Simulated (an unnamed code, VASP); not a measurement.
# Cross-check of CaF2 (Fluorite) between VASP and the unnamed code

Wanted: the spread between two codes on one cell, functional and k mesh. The cell is taken from a series of VASP runs on this material, whose earlier steps may have relaxed, scaled or displaced it; both programs get it as it stands.

Program: the unnamed code. Level of theory: plane waves, with VASP 6.6.1 beside it; zone-centre phonons at LDA. Results are calculated unless marked as measured.

## 1. Set-up

Symmetry: Fm-3m, No. 225, cubic system. The conventional cell has a = 5.462 Å, b = 5.462 Å, c = 5.462 Å, α = 90.00°, β = 90.00°, γ = 90.00°. Ca has 8 F at 2.37 Å nearest. Nearest to F lie 4 Ca at 2.37 Å. Farther neighbours and most contacts between anions are not listed.

## 2. The unnamed code: zone-centre phonons, LDA

The unnamed code runs on its default PAW (the set named soft_2) files.

Second derivatives magnify differences that forces hide, and they need a tight electronic threshold.

Contents of input.yaml:

```yaml
crystal:
  lattice:
    - [0.0, 2.731, 2.731]
    - [2.731, 0.0, 2.731]
    - [2.731, 2.731, 0.0]
  atoms:
    - { symbol: Ca, position: [0.0, 0.0, 0.0] }
    - { symbol: F, position: [0.75, 0.75, 0.75] }
    - { symbol: F, position: [0.25, 0.25, 0.25] }
hamiltonian:
  xc: lda
  pseudopotentials: { kind: paw }
kpoints:
  mp_grid: { grid: [8, 8, 8] }
scf:
  occupations: { method: fixed }
phonons:
  method: dfpt
  qpoints: [[0, 0, 0]]
  dielectric: true
  rigid_motions: translations
```

Started as:

```console
$ dft run input.yaml --threads 4 --pin off --max-ram 9216MiB --backend cpu --events-out ev --progress --plain --runs-dir out
```

Numbers of over 12 decimals in the logs are rounded to 6 here.

Output:

```text
Engine: dft, aarch64-unknown-linux-gnu
Pseudopotentials: kind: paw
Pseudopotential: Ca, paw, valence charge 10, recommended cutoff 420 eV (normal), Ca.paw
Pseudopotential: F, paw, valence charge 7, recommended cutoff 420 eV (normal), F.paw
Functional definition: SPW92
  exchange = slater_x
  correlation = pw_c
Crystal: 3 atoms, lattice volume = 40.738 Å³
Basis set: ecut = 420 eV, 821 PW (Γ), exchange–correlation on 54×54×54 points (8 copies of the dense FFT grid, shifted against one another)
Bands: 16, of which v1, the nominal top of the filled ones, is band 12 counted from 1 (11 counted from 0)
Symmetry: 48 space group operations
k-points: 95 of 512 (irreducible under 4 space group operations, time reversal used)
Non-local potential: Ca, projectors of the file, l = 0: 3, l = 1: 2, l = 2: 2
Non-local potential: F, projectors of the file, l = 0: 2, l = 1: 2, l = 2: 1
PAW form: soft (Blöchl's): semilocal exchange-correlation on the pseudo side does not see the compensation charge
PAW frozen core: Ca, regenerated for the run's functional, and the local potential with it (the file was generated under x = pbe(κ = 0.804, μ = 0.219515), c = pbe(β = 0.066725))
PAW frozen core: F, regenerated for the run's functional, and the local potential with it (the file was generated under x = pbe(κ = 0.804, μ = 0.219515), c = pbe(β = 0.066725))
PAW one-centre angular grid: Ca, 110 points (default); XC on 64 Gauss nodes
PAW one-centre angular grid: F, 110 points (default); XC on 64 Gauss nodes
Initial density: superposition of atomic densities (neutral atoms: chi_scale 0, normalization atom), corrected by the library's trained network
Initial wavefunctions: pseudopotential atomic-orbital guess
Functional: x = slater, c = lda
SCF iter   1: F=—  HF=-3366.626154 eV  |F-HF|=—  |Δ(HF+E_count)|=         —  Δρ=1.95e-2  dr2=1.12e-1  ethr=1.77e-3  ⟨swp⟩=4.4  Hψ=7581  notcnv=0  defer=87
preconditioner: auto → none  [insulator: Δε(μ)=6.639 eV  Ē_g=17.980 eV  n_scr=14 (ndim 8)  ℏωp=27.3 eV  f_vac=0.118  ε∞_Penn≈3.3]
SCF iter   2: F=—  HF=-3366.599749 eV  |F-HF|=—  |Δ(HF+E_count)|=   2.64e-2  Δρ=1.10e-2  dr2=2.41e-2  ethr=4.68e-4  ⟨swp⟩=2.0  Hψ=3449  notcnv=0  defer=165
SCF iter   3: F=—  HF=-3366.592133 eV  |F-HF|=—  |Δ(HF+E_count)|=   7.62e-3  Δρ=1.97e-3  dr2=7.84e-4  ethr=1.00e-4  ⟨swp⟩=2.0  Hψ=2362  notcnv=0  defer=179
SCF iter   4: F=—  HF=-3366.591880 eV  |F-HF|=—  |Δ(HF+E_count)|=   2.53e-4  Δρ=4.30e-4  dr2=2.04e-5  ethr=3.27e-6  ⟨swp⟩=3.0  Hψ=2723  notcnv=0  defer=183
SCF iter   5: F=—  HF=-3366.591872 eV  |F-HF|=—  |Δ(HF+E_count)|=   8.09e-6  Δρ=3.04e-5  dr2=1.36e-7  ethr=8.49e-8  ⟨swp⟩=2.0  Hψ=2082  notcnv=0  defer=98
SCF iter   6: F=—  HF=-3366.591874 eV  |F-HF|=—  |Δ(HF+E_count)|=   1.68e-6  Δρ=3.55e-6  dr2=3.55e-9  ethr=5.67e-10  ⟨swp⟩=2.0  Hψ=2648  notcnv=0  defer=2
SCF iter   7: F=-3366.591874 eV  HF=-3366.591874 eV  |F-HF|=1.18e-11  |Δ(HF+E_count)|=  9.01e-10  Δρ=2.61e-7  dr2=1.86e-11  ethr=1.00e-12  ⟨swp⟩=6.4  Hψ=10002  notcnv=0
SCF 1 converged in 7 iterations: F = -3366.591874 eV  dr2 = 1.86e-11
  greatest PAW one-centre occupation: 0.996 electrons in one spin orbital (limit 2), on the Ca atom at site 0 (counted from 0), in its partial waves of l = 0
DFPT response loops at Γ: preconditioner auto → none (the input reference at scf.mixing.eps_inf says where Resta's filter doesn't serve); β = 0.50; Broyden in place of MSR1
SCF converged after 7 iterations
Free energy (F): -3366.591874 eV
Harris-Foulkes:  -3366.591874 eV  (|F-HF|=1.18e-11)
Internal energy: -3366.591874 eV  (E = F + TS)
E sigma→0 (E₀):  -3366.591874 eV
Fermi energy:    2.890568 eV
--- Per-component energies (eV) ---
  E_band       = -193.090111
  E_kinetic    = 688.887421
  E_local      = -1787.312655  (includes V_loc(G=0)·N_el)
  E_nonlocal   = 218.033777
  E_hartree    = 630.498145
  E_xc         = -292.600252
  E_vxc        = -373.774063  (∫ρ·V_xc dr)
  E_paw        = -1191.221637  (= ΣΔE_a)
  E_vpaw       = -199.924866  (= ΣTr[D̂ρ^β])
  E_aug_tail   = 0.004021  (compensation charges beyond the density's cutoff)
  E_ewald      = -1633.390363
  E_core_change = 0.509669  (= ΣΔE_core)
  E_smearing   = -0.000000  (= −TS)
  E_closure    = 0.000000  (closes the sum)
  Σ components = -3366.591874   (vs F -3366.591874, Δ=0.00e0)
--- Band table (eV; the first three rows and the last of 95) ---
  k-point 0: bands = [... 8 lower, 0.7286, 2.6315, 2.6315, 2.6315, 9.8157, 11.9369, 11.9369, 14.0858]
  k-point 1: bands = [... 8 lower, 0.8607, 2.4406, 2.5569, 2.5569, 10.2203, 11.9698, 11.9698, 13.9331]
  k-point 2: bands = [... 8 lower, 1.1702, 2.0464, 2.3697, 2.3697, 11.1386, 12.0487, 12.0487, 13.6742]
  k-point 94: bands = [... 8 lower, 1.8264, 1.8264, 2.6045, 2.7987, 11.1072, 12.5447, 12.7422, 12.7422]
--- Phonons (Γ-DFPT): 2 representative perturbations + reference, on 95 of 512 k-points (Σ response iterations 7) ---
  k mesh reduced under 4 symmetry operations, with k and −k counted as one. Each operation leaves every solved perturbation unchanged. A smaller set is not considered because the run solves the response to a homogeneous field
  ASR residual: 1.929e-4 → 0.000e0 eV/Å²; symmetrization residual: 2.707e-6 eV/Å²
  ASR residual per site (eV/Å²): 1.93e-4 8.48e-5 8.48e-5
  Γ frequencies (cm⁻¹): 0.00 0.00 0.00 223.86 223.86 223.86 298.80 298.80 298.80
  ε∞ (high-frequency dielectric tensor):
        2.319107     0.000000    -0.000000
        0.000000     2.319107     0.000000
       -0.000000    -0.000000     2.319107
  ε⁰ (static dielectric tensor: ions relaxed, cell fixed):
        9.222665    -0.000000     0.000000
       -0.000000     9.222665    -0.000000
        0.000000    -0.000000     9.222665
  ε⁰ − ε∞ (ionic part):
        6.903558    -0.000000     0.000000
       -0.000000     6.903558    -0.000000
        0.000000    -0.000000     6.903558
  softest optical mode at Γ: 223.86 cm⁻¹; the repairs (sum rule, projections) moved no ω² at Γ by more than (1.29 cm⁻¹)²
  Born effective charges Z* (e; rows j = field, columns β = displacement):
    site 0:
         2.36358   -0.00000    0.00000
         0.00000    2.36358   -0.00000
         0.00000    0.00000    2.36358
    site 1:
        -1.18179    0.00000   -0.00000
         0.00000   -1.18179    0.00000
         0.00000   -0.00000   -1.18179
    site 2:
        -1.18179   -0.00000    0.00000
         0.00000   -1.18179    0.00000
         0.00000   -0.00000   -1.18179
  Z* charge neutrality: 1.514e-5 e pre-enforcement
  k-mesh period / interband length: 30.9 Å / 0.88 Å = 34.94 at k = (0.0000, 0.0000, 0.0000), direct gap 7.184 eV — 14 or more, which is no proof of convergence
  optical modes at Γ without the LO–TO term, one row a degenerate level:
      ω (cm⁻¹)  modes    IR ((D/Å)²/amu)
        223.86      3            19.8236
        298.80      3             0.0000
  optical modes at Γ + LO–TO along q̂ = [1.0000, 0.0000, 0.0000]:
      ω (cm⁻¹)  modes    IR ((D/Å)²/amu)
        223.86      2            13.2157
        298.80      3             0.0000
        446.42      1             6.6079
  optical modes at Γ + LO–TO along q̂ = [0.0000, 1.0000, 0.0000]:
      ω (cm⁻¹)  modes    IR ((D/Å)²/amu)
        223.86      2            13.2157
        298.80      3             0.0000
        446.42      1             6.6079
  optical modes at Γ + LO–TO along q̂ = [0.0000, 0.0000, 1.0000]:
      ω (cm⁻¹)  modes    IR ((D/Å)²/amu)
        223.86      2            13.2157
        298.80      3             0.0000
        446.42      1             6.6079
--- Phonons (arbitrary-q DFPT): 1 explicit q-point ---
  q = [0, 0, 0] (of the zone-centre solve; hermiticity 1.28e-6, symmetrization 3.55e-8): -0.00 0.00 0.00 223.86 223.86 223.86 298.80 298.80 298.80
  sum rule: each row above includes the acoustic sum rule's correction from the zone centre's row sums; it moved no ω² by more than (1.14 cm⁻¹)²
```

The job ended after 8.2 s (4 threads of Arm Neoverse V1, shared host; peak memory 0.58 GiB).

Reading the cycles: dr2 is the Hartree energy of the density residual (eV), the measure of convergence; HF is the Harris–Foulkes estimate of the energy, which meets the free energy F at convergence.

(Part 1 of 3 ends here.)

[Lines on the potential files, build, host, timing and source positions are cut from VASP's logs without a mark.]

[Logs are printed without paths, hosts, clocks, repeated set-up lines and the standing remarks that a program may print on its own settings, such as how far it seeks lower states.]

[Hosts, paths, dates, database ids (printed as entryN), source tags and the programs' standing remarks are cut or masked in the printed files.]
